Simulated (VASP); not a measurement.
# Cs31NiS16 (a cell with a defect) in VASP: single point with LDA+U

Aim: the single point of Cs31NiS16 (a cell with a defect) with LDA+U.

Everything below comes from runs of VASP 6.6.1. Logs are shortened: lines on timing, memory, paths and dates and some standing lists are left out, and cuts for length are marked.

## (1) The cell of the first run

The cell holds a defect, 48 atoms: a = 14.036 Å, b = 14.036 Å, c = 14.036 Å, α = 108.07°, β = 136.63°, γ = 87.87°.

## (2) Single point, LDA+U, collinear spin, ferromagnetic start

INCAR reads:

```
SYSTEM = Cs31NiS16
ALGO = Normal
EDIFF = 1E-6
ENCUT = 520
GGA = CA
ISIF = 2
ISMEAR = -1
ISPIN = 2
LASPH = .True.
LCHARG = .True.
LDAU = .True.
LDAUJ = 0 0 0
LDAUL = -1 2 -1
LDAUPRINT = 1
LDAUTYPE = 2
LDAUU = 0 3 0
LELF = .True.
LMAXMIX = 4
LORBIT = 11
LREAL = Auto
LVHAR = .True.
LWAVE = .False.
MAGMOM = 0 0 0 0 0 0 0 0 0 0 0 0 0 0 0 0 0 0 0 0 0 0 0 0 0 0 0 0 0 0 0 1 0 0 0 0 0 0 0 0 0 0 0 0 0 0 0 0
NBANDS = 226
NCORE = 4
NELM = 150
NUPDOWN = 1.0
PREC = Accurate
SIGMA = 0.01
```

KPOINTS reads:

```
k-points
0
Gamma
  1 1 1
  0 0 0
```

POSCAR reads:

```
Cs31NiS16
1.0
   -8.2428209600      5.1862888700     10.1080325900
    8.2428209600     -5.1862888700     10.1080325900
    8.2428209600      5.1862888700    -10.1080325900
Cs Ni S
31 1 16
Direct
    0.0408520100      0.4035418600      0.1021203900
    0.0349218200      0.8992705400      0.6089156800
    0.5344552400      0.3780508600      0.6289370000
    0.5349880700      0.8984570800      0.1055969000
    0.4625211000      0.0972383000      0.8882278500
    0.9528960300      0.0999806400      0.3766810000
    0.9585758500      0.6020200000      0.8886310800
    0.4494212500      0.0802301800      0.3473269400
    0.4755458800      0.5779185100      0.8782611400
    0.9690450600      0.0824174100      0.8654895900
    0.9417547600      0.5767604700      0.3547148400
    0.0540523400      0.4292956500      0.6474564600
    0.0375603800      0.9344236100      0.1401072800
    0.5179530300      0.4294437900      0.1268004400
    0.5439655900      0.9234375000      0.6372103600
    0.3350941100      0.1317806300      0.5475015300
    0.3371530600      0.6460118900      0.0694878800
    0.8358099500      0.1408508700      0.0501657100
    0.8239644000      0.6453879700      0.5519475700
    0.1616394600      0.3743978400      0.4474986900
    0.1673258500      0.8605207300      0.9421449300
    0.6698261500      0.3570083500      0.9585763000
    0.6568378500      0.8660030900      0.4494222700
    0.1568418400      0.2065190700      0.7842623800
    0.1800521400      0.7123951600      0.3043233700
    0.6545784200      0.2273130400      0.3067359900
    0.6791159900      0.7164579200      0.8052388500
    0.3194455300      0.2951409500      0.1824783200
    0.3409534200      0.7713793900      0.6840501400
    0.8166180100      0.2830401100      0.6763814100
    0.8403379000      0.7888459600      0.1982982200
    0.4944719500      0.5218764200      0.4748383600
    0.1506508100      0.4234854400     -0.0432635100
    0.1829066900      0.9281848000      0.5059874300
    0.6475160200      0.4524243700      0.5035029400
    0.6752849000      0.9316083500     -0.0057289500
    0.3213383800      0.0720328800      0.9986061200
    0.3506756000      0.5562330700      0.4825827300
    0.8101703500      0.0673713200      0.4840096200
    0.8270905800      0.5668288100      1.0095690300
    0.3243898600      0.3247067500      0.7482599400
    0.3112924400      0.8397885200      0.2488439000
    0.8160130500      0.3225107300      0.2577888500
    0.8400532000      0.8402456600      0.7717172200
    0.1788398700      0.1877926900      0.2511915100
    0.1831709700      0.6751347900      0.7414861400
    0.6816657100      0.1767647500      0.7461322200
    0.6767083900      0.6811350700      0.2472810800
```

Potentials or basis: VASP PAW LDA potentials, release 64 (Cs_sv, Ni, S).

Started as:

```
cat potpaw_LDA.64/Cs_sv/POTCAR potpaw_LDA.64/Ni/POTCAR potpaw_LDA.64/S/POTCAR > POTCAR
mpirun -np 4 vasp_gam > vasp.out
```

OUTCAR:

```text
SYSTEM = Cs31NiS16
   EDIFF = 1E-6
   ENCUT = 520
   GGA = CA
   ISIF = 2
   ISMEAR = -1
   ISPIN = 2
   LASPH = .True.
   LORBIT = 11
   LREAL = Auto
   NELM = 150
   NUPDOWN = 1.0
   PREC = Accurate

 ion  position               nearest neighbor table
   1  0.041  0.404  0.102-
   2  0.035  0.899  0.609-
   3  0.534  0.378  0.629-
   4  0.535  0.898  0.106-
   5  0.463  0.097  0.888-
   6  0.953  0.100  0.377-
[... 23 lines left out ...]
  30  0.817  0.283  0.676-
  31  0.840  0.789  0.198-
  32  0.494  0.522  0.475-  38 2.13  35 2.13
  33  0.151  0.423  0.957-
  34  0.183  0.928  0.506-
  35  0.648  0.452  0.504-  32 2.13
  36  0.675  0.932  0.994-
  37  0.321  0.072  0.999-
  38  0.351  0.556  0.483-  32 2.13
  39  0.810  0.067  0.484-
  40  0.827  0.567  0.010-
  41  0.324  0.325  0.748-
  42  0.311  0.840  0.249-
  43  0.816  0.323  0.258-
  44  0.840  0.840  0.772-
  45  0.179  0.188  0.251-
  46  0.183  0.675  0.741-
  47  0.682  0.177  0.746-
  48  0.677  0.681  0.247-

  LATTYP: Found a body centered orthorhombic cell.
 ALAT       =    10.3725777400
 B/A-ratio  =     1.5893486010
 C/A-ratio  =     1.9489914356

  Lattice vectors:

 A1 = (   8.2428209600,   5.1862888700,  10.1080325900)
 A2 = (  -8.2428209600,  -5.1862888700,  10.1080325900)
 A3 = (   8.2428209600,  -5.1862888700, -10.1080325900)

Analysis of symmetry for initial positions (statically):
=====================================================================
 Subroutine PRICEL returns:
 Original cell was already a primitive cell.

 Routine SETGRP: Setting up the symmetry group for a
 body centered orthorhombic supercell.

 Subroutine GETGRP returns: Found  1 space group operations
 (whereof  1 operations were pure point group operations)
 out of a pool of  8 trial point group operations.

The static configuration has the point symmetry C_1 .

Analysis of symmetry for dynamics (positions and initial velocities):
=====================================================================
 Subroutine PRICEL returns:
 Original cell was already a primitive cell.

 Routine SETGRP: Setting up the symmetry group for a
 body centered orthorhombic supercell.

 Subroutine GETGRP returns: Found  1 space group operations
 (whereof  1 operations were pure point group operations)
 out of a pool of  8 trial point group operations.

The dynamic configuration has the point symmetry C_1 .

Analysis of structural, dynamic, and magnetic symmetry:
=====================================================================
 Subroutine PRICEL returns:
 Original cell was already a primitive cell.

 Routine SETGRP: Setting up the symmetry group for a
 body centered orthorhombic supercell.

 Subroutine GETGRP returns: Found  1 space group operations
 (whereof  1 operations were pure point group operations)
 out of a pool of  8 trial point group operations.

The overall configuration has the point symmetry C_1 .

 Subroutine INISYM returns: Found  1 space group operations
 (whereof  1 operations are pure point group operations),
 and found     1 'primitive' translations

----------------------------------------------------------------------------------------

                                     Primitive cell

  volume of cell :    1728.4594
[... 180 lines left out ...]
  Thomas-Fermi vector in A             =   2.124181
   LORBIT       =     11    0 simple, 1 ext, 2 COOP (PROOUT), +10 PAW based schemes
 LDA+U is selected, type is set to LDAUTYPE =  2
   angular momentum for each species LDAUL =    -1    2   -1
   U (eV)           for each species LDAUU =   0.0  3.0  0.0
   J (eV)           for each species LDAUJ =   0.0  0.0  0.0
   GGA     = CA    functional components
   LHFCALC =     F    Hartree Fock is set to
   AEXX    =    0.0000 exact exchange contribution
   IVDW    =     0    specifies the selected vdW correction
   LEPSILON=     F    determine dielectric tensor
   LRPA    =     F    only Hartree local field effects (RPA)
 spin polarized calculation
  energy-cutoff  :      520.00
  volume of cell :     1728.46
 maximum number of plane-waves:     23281
 NGX is ok and might be reduce to    90
   NGX = 53   NGY = 53   NGZ = 53

atom =  32  type =  2  l = 2

 onsite density matrix

spin component  1

  0.9183  0.0107  0.0003 -0.0232  0.0105
  0.0107  0.9406  0.0033  0.0031 -0.0043
  0.0003  0.0033  0.9450 -0.0135  0.0022
 -0.0232  0.0031 -0.0135  0.9300  0.0001
  0.0105 -0.0043  0.0022  0.0001  0.9426

spin component  2

  0.7521 -0.0516 -0.2069  0.1670 -0.0808
 -0.0516  0.9046 -0.0871  0.0913 -0.0463
 -0.2069 -0.0871  0.6541  0.2564 -0.1280
  0.1670  0.0913  0.2564  0.6543  0.1270
 -0.0808 -0.0463 -0.1280  0.1270  0.8740

 occupancies and eigenvectors

  o =  0.1710  v =  0.0000  0.0000  0.0000  0.0000  0.0000 -0.4360 -0.1916 -0.6015  0.5786 -0.2768      0.0000  0.0000  0.0000  0.0000  0.0000  0.0000  0.0000  0.0000  0.0000  0.0000
  o =  0.8695  v =  0.0000  0.0000  0.0000  0.0000  0.0000 -0.7461  0.2247 -0.1698 -0.5710  0.1951      0.0000  0.0000  0.0000  0.0000  0.0000  0.0000  0.0000  0.0000  0.0000  0.0000
  o =  0.8944  v =  0.7422 -0.2408  0.1717  0.5696 -0.1929  0.0000  0.0000  0.0000  0.0000  0.0000      0.0000  0.0000  0.0000  0.0000  0.0000  0.0000  0.0000  0.0000  0.0000  0.0000
  o =  0.9243  v =  0.0000  0.0000  0.0000  0.0000  0.0000 -0.3541  0.3032  0.5158  0.5757  0.4304      0.0000  0.0000  0.0000  0.0000  0.0000  0.0000  0.0000  0.0000  0.0000  0.0000
  o =  0.9337  v =  0.3522 -0.3040 -0.5231 -0.5738 -0.4250  0.0000  0.0000  0.0000  0.0000  0.0000      0.0000  0.0000  0.0000  0.0000  0.0000  0.0000  0.0000  0.0000  0.0000  0.0000
  o =  0.9358  v =  0.0000  0.0000  0.0000  0.0000  0.0000  0.3559  0.6042 -0.5640  0.0865  0.4275      0.0000  0.0000  0.0000  0.0000  0.0000  0.0000  0.0000  0.0000  0.0000  0.0000
  o =  0.9386  v =  0.0000  0.0000  0.0000  0.0000  0.0000  0.0350 -0.6751 -0.1589 -0.0183  0.7193      0.0000  0.0000  0.0000  0.0000  0.0000  0.0000  0.0000  0.0000  0.0000  0.0000
  o =  0.9419  v =  0.3575  0.6615 -0.5441  0.0992  0.3587  0.0000  0.0000  0.0000  0.0000  0.0000      0.0000  0.0000  0.0000  0.0000  0.0000  0.0000  0.0000  0.0000  0.0000  0.0000
  o =  0.9461  v = -0.0521  0.6148  0.2154  0.0066 -0.7569  0.0000  0.0000  0.0000  0.0000  0.0000      0.0000  0.0000  0.0000  0.0000  0.0000  0.0000  0.0000  0.0000  0.0000  0.0000
  o =  0.9605  v = -0.4410 -0.1844 -0.5953  0.5801 -0.2838  0.0000  0.0000  0.0000  0.0000  0.0000      0.0000  0.0000  0.0000  0.0000  0.0000  0.0000  0.0000  0.0000  0.0000  0.0000

 number of electron     384.9999999 magnetization       1.0000000

 Free energy of the ion-electron system (eV)
  ---------------------------------------------------
  ext. energy  EPLUGINS =         0.00000000
  ---------------------------------------------------
  free energy    TOTEN  =      -161.92178472 eV

  energy without entropy =     -161.92178472  energy(sigma->0) =     -161.92178472

 E-fermi :   2.3991     XC(G=0):  -8.7398

 val. band max:        2.1523176260   @ k =   0.0000   0.0000   0.0000
 cond. band min:       3.4258339109   @ k =   0.0000   0.0000   0.0000
 fundamental gap:      1.2735162849
 Fermi energy:         2.2042697159

 spin component 1

 k-point     1 :       0.0000    0.0000    0.0000
  band No.  band energies     occupation
      1     -19.7463      1.00000
      2     -19.6705      1.00000
      3     -19.6469      1.00000
      4     -19.6057      1.00000
      5     -19.6014      1.00000
      6     -19.5599      1.00000
[... 196 lines left out ...]
    203       5.1184      0.00000
    204       5.1429      0.00000
 Fermi energy:         2.3990542552

 spin component 2

 k-point     1 :       0.0000    0.0000    0.0000
  band No.  band energies     occupation
      1     -19.7460      1.00000
      2     -19.6704      1.00000
      3     -19.6468      1.00000
      4     -19.6056      1.00000
      5     -19.6013      1.00000
      6     -19.5597      1.00000
[... 196 lines left out ...]
    203       5.1220      0.00000
    204       5.1497      0.00000
 [bands above 204 left out]

------------------------ aborting loop because EDIFF is reached ----------------------------------------

  FORCE on cell =-STRESS in cart. coord.  units (eV):
  Direction    XX          YY          ZZ          XY          YZ          ZX
  --------------------------------------------------------------------------------------
  -------------------------------------------------------------------------------------
  Total        1.3786845      2.1243499      2.7208262      2.0764861      0.0274510      2.0490368
  in kB        1.2779571      1.9691438      2.5220413      1.9247770      0.0254454      1.8993332
  external PRESSURE =       1.9230474 kB  Pullay stress =       0.0000000 kB

 VOLUME and BASIS-vectors are now :
 -----------------------------------------------------------------------------
  energy-cutoff  :      520.00
  volume of cell :     1728.46
      direct lattice vectors                 reciprocal lattice vectors
    -8.242820960  5.186288870 10.108032590     0.000000000  0.096408051  0.049465610
     8.242820960 -5.186288870 10.108032590     0.060658845  0.000000000  0.049465610
     8.242820960  5.186288870-10.108032590     0.060658845  0.096408051  0.000000000

 POSITION                                       TOTAL-FORCE (eV/Angst)
 -----------------------------------------------------------------------------------
      3.83135     -1.35139      3.45971         0.002715     -0.001664     -0.009404
     12.14385     -1.32475      3.28791        -0.002143     -0.000855     -0.005109
      3.89500      4.07301      2.86633         0.001920     -0.006722      0.009608
      3.86643     -1.33740     13.42193        -0.004206     -0.001466     -0.004811
      4.31054      6.50107     -3.32017        -0.001020      0.000444      0.004303
     -3.92551      6.37704      6.83501        -0.004070      0.002682      0.005848
[... 40 lines left out ...]
      1.98843      6.48822      1.13511         0.000213     -0.000593      0.006104
      2.07478      1.25951     11.22560         0.003661     -0.000503     -0.001536
 -----------------------------------------------------------------------------------
    total drift:                               -0.008936     -0.003233      0.002408

  FREE ENERGIE OF THE ION-ELECTRON SYSTEM (eV)
  ---------------------------------------------------
  free  energy   TOTEN  =      -161.9217847193 eV

  energy  without entropy=     -161.9217847193  energy(sigma->0) =     -161.92178472

 total charge

# of ion       s       p       d       tot
------------------------------------------
    1        1.833   4.661   0.063   6.557
    2        1.833   4.661   0.058   6.552
    3        1.833   4.663   0.069   6.565
    4        1.834   4.661   0.059   6.553
    5        1.834   4.659   0.062   6.555
    6        1.833   4.660   0.059   6.552
[... 40 lines left out ...]
   47        1.323   2.379   0.000   3.703
   48        1.323   2.379   0.000   3.702
--------------------------------------------------
tot         78.525 182.786  10.759 272.069

 magnetization (x)

# of ion       s       p       d       tot
------------------------------------------
    1       -0.000  -0.000  -0.000  -0.000
    2        0.000   0.000   0.000   0.000
    3       -0.000   0.001  -0.000   0.000
    4       -0.000  -0.000   0.000  -0.000
    5       -0.000   0.000  -0.000  -0.000
    6       -0.000   0.000  -0.000  -0.000
[... 40 lines left out ...]
   47       -0.000   0.000   0.000   0.000
   48       -0.000  -0.000   0.000  -0.000
--------------------------------------------------
tot          0.002   0.082   0.839   0.923
```

Run time: 13 min. Hardware: 4 MPI ranks of Intel Xeon Platinum 8259CL at 2.50GHz (Skylake/Cascade Lake), shared host; peak memory 0.63 GiB.

What came out:

```
Free energy                                           : -161.9218 eV
Pressure                                              : 0.2 GPa
Largest force                                         : 0.188 eV/Å
Net moment                                            : 1.00 μB per cell
Site moments                                          : Cs -0.00, +0.00 (each value once); Ni +0.84; S +0.00, +0.03, -0.00, +0.04 (each value once) μB
Valence electrons inside the program's atomic spheres : Cs 6.56, 6.55, 6.57, 6.58 (each value once); Ni 9.34; S 3.71, 3.70, 3.72, 3.69 (each value once)
```

Forces in eV/Å, atoms in the order of the input:
```
Cs   0.003 -0.002 -0.009
Cs  -0.002 -0.001 -0.005
Cs   0.002 -0.007  0.010
Cs  -0.004 -0.001 -0.005
Cs  -0.001  0.000  0.004
Cs  -0.004  0.003  0.006
Cs   0.004  0.002  0.006
Cs   0.001  0.001  0.007
Cs  -0.001 -0.003  0.007
Cs  -0.001 -0.001  0.005
Cs  -0.002  0.005  0.008
Cs   0.001 -0.006 -0.004
Cs   0.007  0.002 -0.008
Cs  -0.001  0.004 -0.001
Cs   0.002 -0.001 -0.006
Cs  -0.004  0.000 -0.001
Cs  -0.004 -0.004  0.009
Cs  -0.001  0.002  0.000
Cs  -0.008  0.005  0.003
Cs   0.006 -0.004  0.006
Cs  -0.001 -0.001  0.000
Cs   0.000 -0.002  0.004
Cs   0.004  0.002 -0.002
Cs  -0.008  0.001  0.001
Cs   0.005 -0.001 -0.006
Cs   0.007  0.001  0.000
Cs  -0.001  0.000 -0.001
Cs   0.003  0.003 -0.004
Cs  -0.004 -0.002 -0.002
Cs   0.001 -0.007  0.000
Cs   0.005  0.000  0.001
Ni  -0.006  0.052 -0.085
S    0.006  0.011 -0.001
S    0.001  0.000  0.003
S    0.131 -0.114 -0.032
S    0.002 -0.002  0.000
S    0.001  0.001 -0.003
S   -0.136  0.066  0.111
S    0.002  0.000  0.001
S   -0.004 -0.005 -0.001
S    0.001  0.002 -0.007
S   -0.002  0.004 -0.005
S    0.002 -0.001 -0.006
S   -0.007 -0.003 -0.010
S    0.000  0.000  0.014
S    0.002  0.002 -0.004
S    0.000 -0.001  0.006
S    0.004 -0.001 -0.002
```

Stress tensor (GPa, compression positive):
```
0.13 0.19 0.19
0.19 0.20 0.00
0.19 0.00 0.25
```

Eigenvalues of the final occupation matrices:
| site | spin | trace | eigenvalues |
| --- | --- | --- | --- |
| site 32 d | 1 | 4.68 | 0.89 0.93 0.94 0.95 0.96 |
| site 32 d | 2 | 3.84 | 0.17 0.87 0.92 0.94 0.94 |

Caveat: the k points lie up to 0.68 Å⁻¹ apart; spin-orbit coupling is left out, which moves the levels of the heavy elements; the total moment is fixed, so each spin has its own Fermi level and the state may be an excited one. The state reached can hang on the start; a lower one may exist.
